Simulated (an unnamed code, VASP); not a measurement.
# MgAu3 (Cmcm): VASP beside the unnamed code

Aim: how closely do two programs agree when they are given the same cell, functional and k mesh? The structure shown is the start of the unnamed-code relaxation below; VASP solves that cell, so the two are compared at the walk's first step.

Calculated with the unnamed code; plane waves, with VASP 6.6.1 beside it; PBEsol.

## (1) Set-up

It takes space group Cmcm (No. 63, orthorhombic). The conventional cell has a = 5.758 Å, b = 20.155 Å, c = 9.520 Å, α = 90.00°, β = 90.00°, γ = 90.00°. Mg has 12 Au at 2.88 to 2.92 Å nearest. Nearest to Mg lie 12 Au at 2.88 to 2.93 Å. Mg has 12 Au at 2.87 to 2.93 Å nearest. Au has 8 Au at 2.86 to 2.93 Å and 4 Mg at 2.89 Å nearest. Nearest to Au lie 4 Mg at 2.88 to 2.93 Å and 8 Au at 2.89 to 2.92 Å. Nearest to Au lie 8 Au at 2.85 to 2.91 Å and 4 Mg at 2.92 to 2.93 Å. Farther neighbours are not listed.

## (2) the unnamed code: relaxation, PBEsol

The unnamed code runs on its default PAW (the set named soft_2) files.

The two programs are compared at the cell with which this relaxation starts, whose forces are those of its first step.

Contents of input.yaml:

```yaml
crystal:
  lattice:
    - [2.8790841, -10.0773043, 0.0]
    - [2.8790841, 10.0773043, 0.0]
    - [0.0, 0.0, 9.5198927]
  atoms:
    - { symbol: Mg, position: [0.87613116, 0.12386884, 0.50131958] }
    - { symbol: Mg, position: [0.12386884, 0.87613116, 0.49868042] }
    - { symbol: Mg, position: [0.12386884, 0.87613116, 0.00131958] }
    - { symbol: Mg, position: [0.87613116, 0.12386884, 0.99868042] }
    - { symbol: Mg, position: [0.54064662, 0.45935338, 0.75] }
    - { symbol: Mg, position: [0.45935338, 0.54064662, 0.25] }
    - { symbol: Mg, position: [0.29366526, 0.70633474, 0.75] }
    - { symbol: Mg, position: [0.70633474, 0.29366526, 0.25] }
    - { symbol: Au, position: [0.25169131, 0.25169131, 0.0] }
    - { symbol: Au, position: [0.74830869, 0.74830869, 0.5] }
    - { symbol: Au, position: [0.74830869, 0.74830869, 0.0] }
    - { symbol: Au, position: [0.25169131, 0.25169131, 0.5] }
    - { symbol: Au, position: [0.62591106, 0.37408894, 0.99877439] }
    - { symbol: Au, position: [0.37408894, 0.62591106, 0.00122561] }
    - { symbol: Au, position: [0.37408894, 0.62591106, 0.49877439] }
    - { symbol: Au, position: [0.62591106, 0.37408894, 0.50122561] }
    - { symbol: Au, position: [0.08105291, 0.41474073, 0.25] }
    - { symbol: Au, position: [0.41474073, 0.08105291, 0.75] }
    - { symbol: Au, position: [0.91894709, 0.58525927, 0.75] }
    - { symbol: Au, position: [0.58525927, 0.91894709, 0.25] }
    - { symbol: Au, position: [0.33290922, 0.16658455, 0.25] }
    - { symbol: Au, position: [0.16658455, 0.33290922, 0.75] }
    - { symbol: Au, position: [0.66709078, 0.83341545, 0.75] }
    - { symbol: Au, position: [0.83341545, 0.66709078, 0.25] }
    - { symbol: Au, position: [0.5, 0.0, 0.5] }
    - { symbol: Au, position: [0.0, 0.5, 0.5] }
    - { symbol: Au, position: [0.5, 0.0, 0.0] }
    - { symbol: Au, position: [0.0, 0.5, 0.0] }
    - { symbol: Au, position: [0.79188224, 0.20811776, 0.75] }
    - { symbol: Au, position: [0.20811776, 0.79188224, 0.25] }
    - { symbol: Au, position: [0.04470895, 0.95529105, 0.75] }
    - { symbol: Au, position: [0.95529105, 0.04470895, 0.25] }
basis:
  ecutwfc: 420
  xc_grid: 2
hamiltonian:
  xc: pbesol
kpoints:
  mp_grid: { grid: [7, 7, 4] }
scf:
  occupations: { method: fermi_dirac, width: 0.05 }
  max_iter: 150
output:
  forces: true
  stress: true
relax:
  f_tol: 0.01
  max_steps: 60
  cell: {}
checkpoint:
  write: "../pbesol.run"
  compress: false
  write_wavefunctions: false
  write_every: 100000
```

Command:

```
dft run input.yaml --threads 8 --pin off --max-ram 13189MiB --backend cpu --events-out ev --progress --plain --runs-dir out
```

Numbers of over 12 decimals in the logs are rounded to 6 here.

The log of the run:

```text
Engine: dft, x86_64-unknown-linux-gnu
Pseudopotentials: kind: paw
Pseudopotential: Mg, paw, valence charge 10, recommended cutoff 420 eV (normal), Mg.paw
Pseudopotential: Au, paw, valence charge 19, recommended cutoff 420 eV (normal), Au.paw
Functional definition: PBEsol
  exchange = pbesol_x
  correlation = pbesol_c
Crystal: 32 atoms, lattice volume = 552.409 Å³
Basis set: ecut = 420 eV, 10815 PW (Γ), exchange–correlation on 144×144×128 points (8 copies of the dense FFT grid, shifted against one another)
Bands: 322, of which v1, the nominal top of the filled ones, is band 268 counted from 1 (267 counted from 0)
Symmetry: 8 space group operations
Space group: Cmcm (ITA 63), of the structure as read, at distance tolerance 8.2e-5 Å
k-points: 48 of 196
Non-local potential: Mg, projectors of the file, l = 0: 3, l = 1: 2, l = 2: 1
Non-local potential: Au, projectors of the file, l = 0: 3, l = 1: 2, l = 2: 2, l = 3: 1
PAW form: soft (Blöchl's): semilocal exchange-correlation on the pseudo side does not see the compensation charge
PAW frozen core: Mg, regenerated for the run's functional, and the local potential with it (the file was generated under x = pbe(κ = 0.804, μ = 0.219515), c = pbe(β = 0.066725))
PAW frozen core: Au, regenerated for the run's functional, and the local potential with it (the file was generated under x = pbe(κ = 0.804, μ = 0.219515), c = pbe(β = 0.066725))
PAW one-centre angular grid: Mg, 110 points (default); XC on 64 Gauss nodes
PAW one-centre angular grid: Au, 590 points (default); XC on 64 Gauss nodes
Initial density: superposition of atomic densities (neutral atoms: chi_scale 0, normalization atom), corrected by the library's trained network
Initial wavefunctions: pseudopotential atomic-orbital guess
Functional: x = pbesol(κ = 0.804, μ = 0.123457), c = pbesol(β = 0.046)
SCF iter   1: F=—  HF=-327480.093628 eV  |F-HF|=—  |Δ(HF+E_count)|=         —  Δρ=5.28e-3  dr2=1.67e-1  ethr=1.77e-3  ⟨swp⟩=5.1  Hψ=49674  notcnv=0  defer=1736
preconditioner: auto → Kerker (q_TF=auto, 2.715 Å⁻¹)  [metal: Δε(μ)=0.003 eV  Ē_g=9.676 eV  σ=0.050 eV  W_gap=0.01  n_scr=186 (ndim 8)  ℏωp=26.4 eV  f_vac=0.000  D(μ)=9.46/eV (n_scr^D=52)]
SCF iter   2: F=—  HF=-327480.069994 eV  |F-HF|=—  |Δ(HF+E_count)|=   2.36e-2  Δρ=2.25e-3  dr2=3.26e-2  ethr=3.12e-5  ⟨swp⟩=2.3  Hψ=25567  notcnv=0  defer=1901
SCF iter   3: F=—  HF=-327480.063417 eV  |F-HF|=—  |Δ(HF+E_count)|=   6.58e-3  Δρ=6.04e-4  dr2=4.45e-3  ethr=6.08e-6  ⟨swp⟩=2.0  Hψ=19692  notcnv=0  defer=1901
SCF iter   4: F=—  HF=-327480.062913 eV  |F-HF|=—  |Δ(HF+E_count)|=   5.04e-4  Δρ=1.45e-4  dr2=6.00e-4  ethr=8.31e-7  ⟨swp⟩=2.0  Hψ=14217  notcnv=0  defer=1901
SCF iter   5: F=—  HF=-327480.062822 eV  |F-HF|=—  |Δ(HF+E_count)|=   9.12e-5  Δρ=7.13e-5  dr2=9.72e-5  ethr=1.12e-7  ⟨swp⟩=2.0  Hψ=20203  notcnv=0  defer=1901
SCF iter   6: F=—  HF=-327480.063216 eV  |F-HF|=—  |Δ(HF+E_count)|=   3.94e-4  Δρ=2.62e-5  dr2=5.55e-6  ethr=1.81e-8  ⟨swp⟩=2.2  Hψ=18861  notcnv=0  defer=1901
SCF iter   7: F=—  HF=-327480.063215 eV  |F-HF|=—  |Δ(HF+E_count)|=   7.40e-7  Δρ=7.67e-6  dr2=7.01e-7  ethr=1.03e-9  ⟨swp⟩=2.0  Hψ=21370  notcnv=0  defer=1901
SCF iter   8: F=-327480.063215 eV  HF=-327480.063215 eV  |F-HF|=6.24e-8  |Δ(HF+E_count)|=   1.21e-7  Δρ=2.19e-6  dr2=7.55e-8  ethr=1.87e-11  ⟨swp⟩=4.0  Hψ=47886  notcnv=0
SCF 1 converged in 8 iterations: F = -327480.063215 eV  dr2 = 7.55e-8
  greatest PAW one-centre occupation: 1.001 electrons in one spin orbital (limit 2), on the Au atom at site 29 (counted from 0), in its partial waves of l = 0
relax step   1: F+E_penalty+E_count = -327480.06321489 eV  Δ(F+E_penalty+E_count) = +0.000e0 eV  max|allowed force component| = 1.005e-1 eV/Å  Δτ_max = 0.0000 Å  P = -2.919 GPa  Ω = 552.409 Å³  (8 SCF iters, dr2 threshold 1.00e-7 eV, accepted)
[...]
relax step   4: F+E_penalty+E_count = -327480.18651292 eV  Δ(F+E_penalty+E_count) = -1.803e-3 eV  max|allowed force component| = 1.745e-3 eV/Å  Δτ_max = 0.0027 Å  P = -0.005 GPa  Ω = 539.971 Å³  energy of the carried Pulay correction = +2.895e-3 eV  (6 SCF iters, dr2 threshold 3.27e-7 eV, accepted)
[...]
relax step   5: F+E_penalty+E_count = -327480.18343643 eV  Δ(F+E_penalty+E_count) = +3.076e-3 eV  max|allowed force component| = 1.729e-3 eV/Å  Δτ_max = 0.0000 Å  P = -0.002 GPa  Ω = 539.971 Å³  stress off target by 7.51e-3 GPa  SCF on the basis re-selected at this cell (its energy is not comparable with the rows above)  (5 SCF iters)
basis re-selected at this cell: Δ(F+E_penalty+E_count) = +3.076e-3 eV, ΔP = +0.004 GPa vs the last step (what re-selecting the basis moved, of the pressure what is left beyond the Pulay correction that the steps carried, after the strain that the cell walked since its last selection, with what the two solves' SCF thresholds leave and, on support functions, any second-order correction that the steps lacked; it is no m [...]
SCF converged after 5 iterations
Free energy (F): -327480.183436 eV
Harris-Foulkes:  -327480.183436 eV  (|F-HF|=1.75e-10)
Internal energy: -327480.107428 eV  (E = F + TS)
E sigma→0 (E₀):  -327480.145432 eV
Entropy (-TS):   -0.076008 eV (-2.375 meV/atom)
Fermi energy:    17.771919 eV
--- Per-component energies (eV) ---
  E_band       = -8326.271587
  E_kinetic    = 15130.686568
  E_local      = -55746.929112  (includes V_loc(G=0)·N_el)
  E_nonlocal   = 2600.168201
  E_hartree    = 22763.064570
  E_xc         = -5686.026809
  E_vxc        = -6912.892012  (∫ρ·V_xc dr)
  E_paw        = -231813.090051  (= ΣΔE_a)
  E_vpaw       = -8923.468677  (= ΣTr[D̂ρ^β])
  E_aug_tail   = 0.033830  (compensation charges beyond the density's cutoff)
  E_ewald      = -74735.913022
  E_core_change = 7.898396  (= ΣΔE_core)
  E_smearing   = -0.076008  (= −TS)
  E_closure    = -0.000000  (closes the sum)
  Σ components = -327480.183436   (vs F -327480.183436, Δ=0.00e0)
--- Forces (eV/Å), atoms counted from 1 ---
  atom   1  Mg    -0.00000000    -0.00014400    -0.00000282
  atom   2  Mg    -0.00000000     0.00014400     0.00000282
  atom   3  Mg    -0.00000000     0.00014400    -0.00000282
  atom   4  Mg    -0.00000000    -0.00014400     0.00000282
  atom   5  Mg     0.00000000     0.00138441     0.00000000
  atom   6  Mg     0.00000000    -0.00138441     0.00000000
  atom   7  Mg     0.00000000     0.00115182     0.00000000
  atom   8  Mg     0.00000000    -0.00115182     0.00000000
  atom   9  Au    -0.00136567     0.00000000     0.00000000
  atom  10  Au     0.00136567    -0.00000000    -0.00000000
  atom  11  Au     0.00136567     0.00000000     0.00000000
  atom  12  Au    -0.00136567     0.00000000    -0.00000000
  atom  13  Au     0.00000000     0.00001334     0.00019314
  atom  14  Au     0.00000000    -0.00001334    -0.00019314
  atom  15  Au     0.00000000    -0.00001334     0.00019314
  atom  16  Au     0.00000000     0.00001334    -0.00019314
  atom  17  Au    -0.00145965    -0.00086351     0.00000000
  atom  18  Au    -0.00145965     0.00086351     0.00000000
  atom  19  Au     0.00145965     0.00086351     0.00000000
  atom  20  Au     0.00145965    -0.00086351     0.00000000
  atom  21  Au    -0.00122286    -0.00002941     0.00000000
  atom  22  Au    -0.00122286     0.00002941     0.00000000
  atom  23  Au     0.00122286     0.00002941     0.00000000
  atom  24  Au     0.00122286    -0.00002941     0.00000000
  atom  25  Au     0.00000000    -0.00000000     0.00000000
  atom  26  Au    -0.00000000    -0.00000000     0.00000000
  atom  27  Au     0.00000000    -0.00000000    -0.00000000
  atom  28  Au     0.00000000    -0.00000000     0.00000000
  atom  29  Au     0.00000000    -0.00093556     0.00000000
  atom  30  Au     0.00000000     0.00093556     0.00000000
  atom  31  Au     0.00000000    -0.00172867     0.00000000
  atom  32  Au     0.00000000     0.00172867     0.00000000
  max |Σ_I F_I| component: 8.67e-18 eV/Å
--- Stress (GPa, compression-positive) ---
       -0.004671       0.000000       0.000000
        0.000000       0.006779       0.000000
        0.000000       0.000000      -0.007514
  P = ⅓ Tr σ = -0.0018 GPa (-0.018 kbar)
--- Relaxed structure (4 steps of the walk, 3 accepted, 1 SCFs on fresh bases) ---
  F+E_penalty+E_count = -327480.18343643 eV   max|allowed force component| = 1.729e-3 eV/Å   (the final SCF, on the basis selected at the relaxed cell)
  cell:  # Å, volume = 539.9706 Å³
    - [2.859116, -9.988973, 0.0]
    - [2.859116, 9.988973, 0.0]
    - [0.0, 0.0, 9.453387]
  atoms:
    - { symbol: Mg, position: [0.876082, 0.123918, 0.501242] }
    - { symbol: Mg, position: [0.123918, 0.876082, 0.498758] }
    - { symbol: Mg, position: [0.123918, 0.876082, 0.00124212] }
    - { symbol: Mg, position: [0.876082, 0.123918, 0.998758] }
    - { symbol: Mg, position: [0.540976, 0.459024, 0.75] }
    - { symbol: Mg, position: [0.459024, 0.540976, 0.25] }
    - { symbol: Mg, position: [0.293620, 0.706380, 0.75] }
    - { symbol: Mg, position: [0.706380, 0.293620, 0.25] }
    - { symbol: Au, position: [0.251786, 0.251786, 0] }
    - { symbol: Au, position: [0.748214, 0.748214, 0.5] }
    - { symbol: Au, position: [0.748214, 0.748214, 0] }
    - { symbol: Au, position: [0.251786, 0.251786, 0.5] }
    - { symbol: Au, position: [0.625962, 0.374038, 0.998907] }
    - { symbol: Au, position: [0.374038, 0.625962, 0.00109327] }
    - { symbol: Au, position: [0.374038, 0.625962, 0.498907] }
    - { symbol: Au, position: [0.625962, 0.374038, 0.501093] }
    - { symbol: Au, position: [0.081830, 0.415680, 0.25] }
    - { symbol: Au, position: [0.415680, 0.081830, 0.75] }
    - { symbol: Au, position: [0.918170, 0.584320, 0.75] }
    - { symbol: Au, position: [0.584320, 0.918170, 0.25] }
    - { symbol: Au, position: [0.333188, 0.166844, 0.25] }
    - { symbol: Au, position: [0.166844, 0.333188, 0.75] }
    - { symbol: Au, position: [0.666812, 0.833156, 0.75] }
    - { symbol: Au, position: [0.833156, 0.666812, 0.25] }
    - { symbol: Au, position: [0.5, 5.551115123125783e-17, 0.5] }
    - { symbol: Au, position: [5.551115123125783e-17, 0.5, 0.5] }
    - { symbol: Au, position: [0.5, 5.551115123125783e-17, 0] }
    - { symbol: Au, position: [5.551115123125783e-17, 0.5, 0] }
    - { symbol: Au, position: [0.791374, 0.208626, 0.75] }
    - { symbol: Au, position: [0.208626, 0.791374, 0.25] }
    - { symbol: Au, position: [0.044103, 0.955897, 0.75] }
    - { symbol: Au, position: [0.955897, 0.044103, 0.25] }
```

Wall time 3.7 min (8 threads of Intel Xeon Platinum 8488C (Sapphire Rapids), shared host); peak memory 9.1 GiB.

In the SCF lines HF is the Harris–Foulkes energy and dr2 the Hartree energy of the density residual, in eV; the loop may stop once dr2 is under the threshold and the program's other checks hold. Hψ counts applications of the Hamiltonian.

## (3) VASP: single point, PBEsol, start cell

The same cell, functional, mesh and smearing now go to VASP, with its own data sets.

Lines of VASP's logs that name or quote its potential files are left out.

Contents of INCAR:

```
SYSTEM = MgAu3
PREC = Accurate
ENCUT = 520
EDIFF = 1E-06
NELM = 120
ISMEAR = -1
SIGMA = 0.05
LREAL = Auto
ALGO = Normal
GGA = PS
NBANDS = 164
LASPH = .TRUE.
LORBIT = 11
LWAVE = .FALSE.
LCHARG = .FALSE.
ISIF = 2
GGA_COMPAT = .FALSE.
KPAR = 4
```

Contents of POSCAR:

```
MgAu3
1.0
    2.8790840000    -10.0773040000      0.0000000000
    2.8790840000     10.0773040000      0.0000000000
    0.0000000000      0.0000000000      9.5198930000
Mg Au
8 24
Direct
    0.8761311557      0.1238688443      0.5013196052
    0.1238688443      0.8761311557      0.4986803948
    0.1238688443      0.8761311557      0.0013196052
    0.8761311557      0.1238688443      0.9986803948
    0.5406466353      0.4593533647      0.7500000000
    0.4593533647      0.5406466353      0.2500000000
    0.2936652502      0.7063347498      0.7500000000
    0.7063347498      0.2936652502      0.2500000000
    0.2516913366      0.2516913366      0.0000000000
    0.7483086634      0.7483086634      0.5000000000
    0.7483086634      0.7483086634      0.0000000000
    0.2516913366      0.2516913366      0.5000000000
    0.6259110572      0.3740889428      0.9987743822
    0.3740889428      0.6259110572      0.0012256177
    0.3740889428      0.6259110572      0.4987743822
    0.6259110572      0.3740889428      0.5012256178
    0.0810528841      0.4147407434      0.2500000000
    0.4147407434      0.0810528841      0.7500000000
    0.9189471160      0.5852592566      0.7500000000
    0.5852592566      0.9189471160      0.2500000000
    0.3329092033      0.1665845593      0.2500000000
    0.1665845593      0.3329092033      0.7500000000
    0.6670907967      0.8334154407      0.7500000000
    0.8334154407      0.6670907967      0.2500000000
    0.5000000000      0.0000000000      0.5000000000
    0.0000000000      0.5000000000      0.5000000000
    0.5000000000      0.0000000000      0.0000000000
    0.0000000000      0.5000000000      0.0000000000
    0.7918822336      0.2081177664      0.7500000000
    0.2081177664      0.7918822336      0.2500000000
    0.0447089321      0.9552910679      0.7500000000
    0.9552910679      0.0447089321      0.2500000000
```

Contents of KPOINTS:

```
Automatic mesh
0
Gamma
7 7 4
0 0 0
```

PAW data sets: Mg and Au (PBE family, release 64).

Command:

```
mpirun -np 4 vasp_std
```

The log of the run:

```text
[banner, memory and clock lines left out]
running    4 mpi-ranks, on    1 nodes
[...]
|                                                                             |
|               ----> ADVICE to this user running VASP <----                  |
|                                                                             |
|     You enforced a specific xc type in the INCAR file but a different       |
|     [... a line on the potential file left out ...]
|     I HOPE YOU KNOW WHAT YOU ARE DOING!                                     |
|                                                                             |

 LDA part: xc-table for (Slater+PW92), standard interpolation
 POSCAR, INCAR and KPOINTS ok, starting setup
[...]
entering main loop
       N       E                     dE             d eps       ncg     rms          rms(c)
DAV:   1     0.178815326974E+04    0.17882E+04   -0.13785E+05 15744   0.161E+03
DAV:   2    -0.486424328906E+02   -0.18368E+04   -0.17509E+04 16868   0.340E+02
DAV:   3    -0.131801357944E+03   -0.83159E+02   -0.80765E+02 17660   0.635E+01
DAV:   4    -0.133311606976E+03   -0.15102E+01   -0.15019E+01 17240   0.844E+00
[...]
DAV:  12    -0.121378509226E+03   -0.78467E-05   -0.54009E-05 16832   0.188E-02    0.147E-02
DAV:  13    -0.121378508135E+03    0.10906E-05   -0.56348E-06 16248   0.131E-02    0.510E-03
DAV:  14    -0.121378508645E+03   -0.50968E-06   -0.87327E-07  8984   0.384E-03
   1 F= -.12137851E+03 E0= -.12133909E+03  d E =-.788379E-01
```

Parts of OUTCAR (step 3):

```text
  Total      -10.9028765    -11.6645535    -10.7680681      0.0000000     -0.0000000      0.0000000
  in kB      -31.6221152    -33.8312421    -31.2311240      0.0000000     -0.0000000      0.0000000
  external PRESSURE =     -32.2281604 kB  Pullay stress =       0.0000000 kB

 POSITION                                       TOTAL-FORCE (eV/Angst)
 -----------------------------------------------------------------------------------
      2.87908     -7.58078      4.77251         0.000000      0.004249      0.001734
      2.87908      7.58078      4.74738         0.000000     -0.004249     -0.001734
      2.87908      7.58078      0.01256         0.000000     -0.004249      0.001734
      2.87908     -7.58078      9.50733         0.000000      0.004249     -0.001734
      2.87908     -0.81922      7.13992         0.000000     -0.020258      0.000000
      2.87908      0.81922      2.37997         0.000000      0.020258      0.000000
      2.87908      4.15860      7.13992         0.000000     -0.006682      0.000000
      2.87908     -4.15860      2.37997         0.000000      0.006682      0.000000
      1.44928      0.00000      0.00000         0.001392      0.000000      0.000000
      4.30889      0.00000      4.75995        -0.001392      0.000000      0.000000
      4.30889      0.00000      0.00000        -0.001392      0.000000      0.000000
      1.44928      0.00000      4.75995         0.001392      0.000000      0.000000
      2.87908     -2.53769      9.50823         0.000000     -0.011328     -0.005211
      2.87908      2.53769      0.01167         0.000000      0.011328      0.005211
[...]
-----------------------------------------------------------------------------------
    total drift:                               -0.000000     -0.000000      0.000000

  FREE ENERGIE OF THE ION-ELECTRON SYSTEM (eV)
  ---------------------------------------------------
  free  energy   TOTEN  =      -121.3785086446 eV

  energy  without entropy=     -121.2996707926  energy(sigma->0) =     -121.33908972

[... 2 further parts left out ...]
[key lines of the parts left out:]
E-fermi :   7.9708
```

The run ends at a pressure of -3.22 GPa, with forces up to 0.100 eV/Å.

## (4) Comparison

Known differences besides the potentials themselves: the data sets hold 536 valence electrons in the unnamed code (on its default PAW (the set named soft_2) files) and 280 in VASP; the cutoff is 420 eV in the unnamed code and 520 eV in VASP (PREC = Accurate, projectors in real space); the unnamed code makes its cores anew for this functional, VASP keeps those of its PBE data sets. Total energies have different zeros and are not compared.

Forces on 7 of the 32 atoms, those with the largest forces and the largest differences (eV/Å; atoms numbered as in POSCAR):

| atom | unnamed code x, y, z | VASP x, y, z |
| --- | --- | --- |
| Au17 | 0.092, 0.048, 0.000 | 0.089, 0.045, 0.000 |
| Au18 | 0.092, -0.048, 0.000 | 0.089, -0.045, 0.000 |
| Au19 | -0.092, -0.048, 0.000 | -0.089, -0.045, 0.000 |
| Au20 | -0.092, 0.048, 0.000 | -0.089, 0.045, 0.000 |
| Au29 | 0.000, 0.101, 0.000 | 0.000, 0.096, 0.000 |
| Au30 | 0.000, -0.101, 0.000 | 0.000, -0.096, 0.000 |
| Au32 | 0.000, -0.094, 0.000 | 0.000, -0.092, 0.000 |

The forces differ by 1.3 meV/Å r.m.s., which is 4.7 % of the r.m.s. force of 0.029 eV/Å (both taken over all components).

## (5) Outcome

```yaml
r_m_s_force_difference_single_point_pbesol_start_cell: 1.3 meV/Å
```

In words: The r.m.s. force difference is 1.3 meV/Å (single point, PBEsol, start cell), within the 12 meV/Å picked in this series as the mark of a large difference. The data sets hold unlike numbers of valence electrons (536 in the unnamed code and 280 in VASP), so part of the differences may come from the potentials. How closely two codes agree says nothing of how well the functional describes the real material.

[Lines on the potential files, build, host, timing and source positions are cut from VASP's logs without a mark.]

[Logs are printed without paths, hosts, clocks, repeated set-up lines and the standing remarks that a program may print on its own settings, such as how far it seeks lower states.]

[Hosts, paths, dates, database ids (printed as entryN), source tags and the programs' standing remarks are cut or masked in the printed files.]

[VASP runs that did not converge can be left out without a line of their own.]
